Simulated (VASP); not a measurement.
A run of VASP 6.6.1:

File INCAR:

```
SYSTEM = BiClO
PREC = Accurate
ENCUT = 520
EDIFF = 1E-6
ISMEAR = 0
SIGMA = 0.012
LREAL = .FALSE.
LASPH = .TRUE.
NELM = 60
ALGO = Normal
ISIF = 2
LWAVE = .FALSE.
LCHARG = .FALSE.
GGA = PE
NBANDS = 37
```

Contents of KPOINTS:

```
Automatic mesh
0
G
  7 7 4
  0 0 0
```

POSCAR

```
BiClO
1.0
    3.8855100000      0.0000000000      0.0000000000
    0.0000000000      3.8855100000      0.0000000000
    0.0000000000      0.0000000000      7.3489000000
Bi Cl O
2 2 2
Direct
    0.0000000000      0.5000000000      0.6709600000
    0.5000000000      0.0000000000      0.3290400000
    0.5000000000      0.0000000000      0.8528000000
    0.0000000000      0.5000000000      0.1472000000
    0.5000000000      0.5000000000      0.5000000000
    0.0000000000      0.0000000000      0.5000000000
```

Potentials or basis: VASP PAW PBE potentials, release 64 (Bi_d, Cl, O).

The run is started by

```bash
$ cat potpaw_PBE.64/Bi_d/POTCAR potpaw_PBE.64/Cl/POTCAR potpaw_PBE.64/O/POTCAR > POTCAR
$ mpirun -np 1 vasp_std > vasp.out
```

Hardware: 1 thread of Intel(R) Xeon(R) Platinum 8175M CPU @ 2.50GHz (Skylake/Cascade Lake), with other jobs on the host.

Q: Estimate the wall time of this run.

A: Wall time 2.4 min on 1 thread of Intel(R) Xeon(R) Platinum 8175M CPU @ 2.50GHz (Skylake/Cascade Lake) (shared host), peak memory 0.26 GiB. Counts: scf iterations 14, k points 30.
